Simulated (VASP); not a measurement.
# Sr2CdPt2 (Immm) in VASP: single point with PBE

Aim: the single point of Sr2CdPt2 with PBE.

Everything below comes from runs of VASP 6.6.1. Logs are shortened: lines on timing, memory, paths and dates and some standing lists are left out, and cuts for length are marked.

## Step 1: The structure

The structure is orthorhombic, space group Immm (No. 71). The conventional cell has a = 4.567 Å, b = 5.978 Å, c = 9.162 Å, α = 90.00°, β = 90.00°, γ = 90.00°. Sr (site symmetry mm2) has 6 Pt at 3.20 to 3.23 Å and 4 Cd at 3.51 to 3.57 Å and 1 Sr at 3.67 Å as nearest neighbours. Around Cd (site symmetry mmm) lie 4 Pt at 2.81 Å. Around Pt (site symmetry m2m) lie 1 Pt at 2.70 Å and 2 Cd at 2.81 Å.

The cell comes from a database or a generator and needn't be the stable form of this composition.

## Step 2: Single point, PBE

Contents of INCAR:

```
SYSTEM = Sr2CdPt2
PREC = Accurate
ENCUT = 520
EDIFF = 1E-6
ISMEAR = 0
SIGMA = 0.1
LREAL = .False.
LASPH = .True.
NELM = 100
ALGO = Fast
ISIF = 2
LWAVE = .False.
LCHARG = .False.
GGA = PE
NBANDS = 34
```

Contents of KPOINTS:

```
regular mesh
0
Gamma
  6 6 6
  0 0 0
```

Contents of POSCAR:

```
Sr2CdPt2
1.0
   -2.2834590000      2.9890440000      4.5812470000
    2.2834590000     -2.9890440000      4.5812470000
    2.2834590000      2.9890440000     -4.5812470000
Sr Cd Pt
2 1 2
Direct
    0.2995130000      0.7995130000      0.5000000000
    0.7004870000      0.2004870000      0.5000000000
    0.0000000000      0.0000000000      0.0000000000
    0.7260760000      0.5000000000      0.2260760000
    0.2739240000      0.5000000000      0.7739240000
```

Potentials or basis: VASP PAW PBE potentials, release 64 (Sr_sv, Cd, Pt).

Run with:

```sh
cat potpaw_PBE.64/Sr_sv/POTCAR potpaw_PBE.64/Cd/POTCAR potpaw_PBE.64/Pt/POTCAR > POTCAR
mpirun -np 1 vasp_std > vasp.out
```

OUTCAR:

```text
SYSTEM = Sr2CdPt2
   PREC = Accurate
   ENCUT = 520
   EDIFF = 1E-6
   ISMEAR = 0
   LREAL = .False.
   LASPH = .True.
   NELM = 100
   ISIF = 2
   GGA = PE

 ion  position               nearest neighbor table
   1  0.300  0.800  0.500-   5 3.20   4 3.20   4 3.23   4 3.23   5 3.23   5 3.23   3 3.51   3 3.51
                             3 3.57   3 3.57   2 3.67   2 3.87   2 3.87   2 3.87   2 3.87
   2  0.700  0.200  0.500-   5 3.20   4 3.20   4 3.23   5 3.23   4 3.23   5 3.23   3 3.51   3 3.51
                             3 3.57   3 3.57   1 3.67   1 3.87   1 3.87   1 3.87   1 3.87
   3  0.000  0.000  0.000-   5 2.81   4 2.81   5 2.81   4 2.81   2 3.51   1 3.51   2 3.51   1 3.51
                             1 3.57   2 3.57   1 3.57   2 3.57
   4  0.726  0.500  0.226-   5 2.70   3 2.81   3 2.81   1 3.20   2 3.20   1 3.23   2 3.23   2 3.23
                             1 3.23   5 3.28
   5  0.274  0.500  0.774-   4 2.70   3 2.81   3 2.81   1 3.20   2 3.20   2 3.23   1 3.23   2 3.23
                             1 3.23   4 3.28

  LATTYP: Found a body centered orthorhombic cell.
 ALAT       =     4.5669180000
 B/A-ratio  =     1.3089983223
 C/A-ratio  =     2.0062751291

  Lattice vectors:

 A1 = (  -2.2834590000,   2.9890440000,   4.5812470000)
 A2 = (   2.2834590000,  -2.9890440000,   4.5812470000)
 A3 = (   2.2834590000,   2.9890440000,  -4.5812470000)

Analysis of symmetry for initial positions (statically):
=====================================================================
 Subroutine PRICEL returns:
 Original cell was already a primitive cell.

 Routine SETGRP: Setting up the symmetry group for a
 body centered orthorhombic supercell.

 Subroutine GETGRP returns: Found  8 space group operations
 (whereof  8 operations were pure point group operations)
 out of a pool of  8 trial point group operations.

The static configuration has the point symmetry D_2h.

Analysis of symmetry for dynamics (positions and initial velocities):
=====================================================================
 Subroutine PRICEL returns:
 Original cell was already a primitive cell.

 Routine SETGRP: Setting up the symmetry group for a
 body centered orthorhombic supercell.

 Subroutine GETGRP returns: Found  8 space group operations
 (whereof  8 operations were pure point group operations)
 out of a pool of  8 trial point group operations.

The dynamic configuration has the point symmetry D_2h.

 Subroutine INISYM returns: Found  8 space group operations
 (whereof  8 operations are pure point group operations),
 and found     1 'primitive' translations

[... 104 lines left out ...]
   IBRION =     -1    ionic relax: 0-MD 1-quasi-New 2-CG
   NFREE  =      0    steps in history (QN), initial steepest desc. (CG)
   ISIF   =      2    stress and relaxation
   ISYM   =      2    0-nonsym 1-usesym 2-fastsym
   POTIM  = 0.5000    time-step for ionic-motion
   TEBEG  =    0.0;   TEEND  =   0.0 temperature during run
   PSTRESS=    0.0 pullay stress
   NELECT =      52.0000    total number of electrons
   NUPDOWN=      -1.0000    fix difference up-down
   EMIN   =  10.00;   EMAX   =-10.00  energy-range for DOS
   EFERMI =   0.00;   METHOD = LEGACY
   ISMEAR =     0;   SIGMA  =   0.10  broadening in eV -4-tet -1-fermi 0-gaus
   EFERMI_NEDOS =   21; number of points for ismear=-14 and -15
   IALGO  =     68    algorithm
   IMIX   =      4    mixing-type and parameters
     AMIX     =   0.40;   BMIX     =  1.00
     AMIX_MAG =   1.60;   BMIX_MAG =  1.00
  volume/ion in A,a.u.               =      25.01       168.81
  Fermi-wavevector in a.u.,A,eV,Ry     =   1.221855  2.308970 20.312528  1.492929
  Thomas-Fermi vector in A             =   2.357022
   LORBIT       =      0    0 simple, 1 ext, 2 COOP (PROOUT), +10 PAW based schemes
   GGA     = PE    functional components
   LHFCALC =     F    Hartree Fock is set to
   AEXX    =    0.0000 exact exchange contribution
   IVDW    =     0    specifies the selected vdW correction
   LEPSILON=     F    determine dielectric tensor
   LRPA    =     F    only Hartree local field effects (RPA)
 non-spin polarized calculation
 RMM-DIIS sequential band-by-band and
 Gauss-broadening in eV      SIGMA  =   0.10
  energy-cutoff  :      520.00
  volume of cell :      125.07
 maximum number of plane-waves:      3390
 NGX is ok and might be reduce to    48
   NGX = 23   NGY = 23   NGZ = 23

 number of electron      52.0000003 magnetization

 Free energy of the ion-electron system (eV)
  ---------------------------------------------------
  ext. energy  EPLUGINS =         0.00000000
  ---------------------------------------------------
  free energy    TOTEN  =       -19.91131620 eV

  energy without entropy =      -19.89936929  energy(sigma->0) =      -19.90534275

 E-fermi :   4.6531     XC(G=0): -10.2336

 val. band max:        4.6442769758   @ k =   0.3333   0.3333   0.0000
 cond. band min:       4.6667880890   @ k =   0.5000   0.3333   0.0000
 fundamental gap:      0.0225111132
 Fermi energy:         4.6531283191

 k-point     1 :       0.0000    0.0000    0.0000
  band No.  band energies     occupation
      1     -30.6885      2.00000
      2     -30.6340      2.00000
      3     -12.9583      2.00000
      4     -12.8118      2.00000
      5     -12.7889      2.00000
      6     -12.6662      2.00000
[... 877 lines left out ...]
     33       9.1470      0.00000
     34       9.6777      0.00000

 [... further k-points ...]

------------------------ aborting loop because EDIFF is reached ----------------------------------------

  FORCE on cell =-STRESS in cart. coord.  units (eV):
  Direction    XX          YY          ZZ          XY          YZ          ZX
  --------------------------------------------------------------------------------------
  -------------------------------------------------------------------------------------
  Total        1.0554096      1.2638370      1.1142745      0.0000000      0.0000000      0.0000000
  in kB       13.5195544     16.1894625     14.2736013      0.0000000      0.0000000      0.0000000
  external PRESSURE =      14.6608727 kB  Pullay stress =       0.0000000 kB

 VOLUME and BASIS-vectors are now :
 -----------------------------------------------------------------------------
  energy-cutoff  :      520.00
  volume of cell :      125.07
      direct lattice vectors                 reciprocal lattice vectors
    -2.283459000  2.989044000  4.581247000     0.000000000  0.167277564  0.109140590
     2.283459000 -2.989044000  4.581247000     0.218966051  0.000000000  0.109140590
     2.283459000  2.989044000 -4.581247000     0.218966051  0.167277564  0.000000000

 POSITION                                       TOTAL-FORCE (eV/Angst)
 -----------------------------------------------------------------------------------
      2.28346      0.00000      2.74429         0.000000     -0.000000     -0.032704
      0.00000      2.98904      1.83696        -0.000000     -0.000000      0.032704
      0.00000      0.00000      0.00000         0.000000     -0.000000      0.000000
     -0.00000      1.35150      4.58125         0.000000      0.037525      0.000000
      2.28346      1.63754      0.00000        -0.000000     -0.037525      0.000000
 -----------------------------------------------------------------------------------
    total drift:                               -0.000000     -0.000000      0.000000

  FREE ENERGIE OF THE ION-ELECTRON SYSTEM (eV)
  ---------------------------------------------------
  free  energy   TOTEN  =       -19.9113162034 eV

  energy  without entropy=      -19.8993692913  energy(sigma->0) =      -19.90534275
```

OSZICAR:

```text
N       E                     dE             d eps       ncg     rms          rms(c)
DAV:   1     0.347064674480E+03    0.34706E+03   -0.26227E+04  3144   0.144E+03
DAV:   2     0.575201814495E+00   -0.34649E+03   -0.33183E+03  3550   0.343E+02
DAV:   3    -0.199174156185E+02   -0.20493E+02   -0.20254E+02  4608   0.715E+01
DAV:   4    -0.207782168992E+02   -0.86080E+00   -0.85851E+00  4296   0.114E+01
DAV:   5    -0.207995873504E+02   -0.21370E-01   -0.21366E-01  4196   0.148E+00    0.307E+01
RMM:   6    -0.200568538671E+02    0.74273E+00   -0.21809E+00  3228   0.749E+00    0.157E+01
RMM:   7    -0.199353561033E+02    0.12150E+00   -0.65464E-01  3367   0.318E+00    0.466E+00
RMM:   8    -0.199114167464E+02    0.23939E-01   -0.20654E-01  3752   0.236E+00    0.637E-01
RMM:   9    -0.199108548735E+02    0.56187E-03   -0.28849E-02  4180   0.642E-01    0.382E-01
RMM:  10    -0.199110258513E+02   -0.17098E-03   -0.63913E-03  4564   0.290E-01    0.219E-01
RMM:  11    -0.199112319690E+02   -0.20612E-03   -0.20340E-03  5371   0.147E-01    0.630E-02
RMM:  12    -0.199112813377E+02   -0.49369E-04   -0.54551E-04  5514   0.738E-02    0.327E-02
RMM:  13    -0.199113024713E+02   -0.21134E-04   -0.21461E-04  5556   0.435E-02    0.237E-02
RMM:  14    -0.199113098496E+02   -0.73783E-05   -0.87235E-05  5257   0.285E-02    0.115E-02
RMM:  15    -0.199113133258E+02   -0.34762E-05   -0.37311E-05  4586   0.170E-02    0.187E-03
RMM:  16    -0.199113153878E+02   -0.20619E-05   -0.20385E-05  4260   0.111E-02    0.183E-03
RMM:  17    -0.199113162034E+02   -0.81563E-06   -0.67277E-06  3317   0.691E-03
   1 F= -.19911316E+02 E0= -.19905343E+02  d E =-.119469E-01
```

stdout:

```text
POSCAR found type information on POSCAR SrCdPt
 POSCAR found :  3 types and       5 ions
 scaLAPACK will be used
 LDA part: xc-table for (Slater+PW92), standard interpolation
 POSCAR, INCAR and KPOINTS ok, starting setup
 FFT: planning ... GRIDC
 FFT: planning ... GRID_SOFT
 FFT: planning ... GRID
 WAVECAR not read
 entering main loop
WARNING in EDDRMM: call to ZHEGV failed, returncode =   8  4     20
WARNING in EDDRMM: call to ZHEGV failed, returncode =   8  4     26
WARNING in EDDRMM: call to ZHEGV failed, returncode =   6  3     11
WARNING in EDDRMM: call to ZHEGV failed, returncode =   8  4     24
WARNING in EDDRMM: call to ZHEGV failed, returncode =   8  4     19
WARNING in EDDRMM: call to ZHEGV failed, returncode =   6  3     10
WARNING in EDDRMM: call to ZHEGV failed, returncode =   6  3     13
WARNING in EDDRMM: call to ZHEGV failed, returncode =   6  3     17
```

Run time: 11 min. Hardware: 1 thread of AMD EPYC 7R43 (Zen 3), shared host; peak memory 0.42 GiB.

What came out:

```yaml
Free_energy: -19.9113 eV
Pressure: 1.5 GPa
Largest_force: 0.038 eV/Å
Band_gap_on_the_k_mesh: none (metal or under the smearing width)
```

Forces on the atoms (eV/Å):
```
Sr   0.000  0.000 -0.033
Sr   0.000  0.000  0.033
Cd   0.000  0.000  0.000
Pt   0.000  0.038  0.000
Pt   0.000 -0.038  0.000
```

Levels at points of the mesh, in eV from the Fermi level:
```csv
k point,band 22,band 23,band 24,band 25,band 26,band 27,band 28,band 29,band 30,band 31
"(0.00, 0.00, 0.00)",-2.39,-1.57,-1.32,-0.15,0.42,0.59,0.88,1.12,1.79,1.90
"(0.50, 0.00, 0.00)",-2.55,-2.54,-2.43,-2.25,0.06,0.60,1.74,2.08,2.84,3.13
"(0.00, 0.50, 0.00)",-2.40,-1.87,-1.83,-1.58,0.32,0.42,0.82,1.34,1.36,1.50
"(0.50, 0.50, 0.00)",-2.63,-2.34,-2.24,-2.16,-0.71,-0.52,0.88,0.95,2.25,2.66
"(0.50, 0.50, 0.50)",-2.62,-2.50,-1.71,-1.51,-1.33,1.09,1.72,2.68,2.80,3.60
```

Spin-orbit coupling is left out, which matters for the levels of Pt.
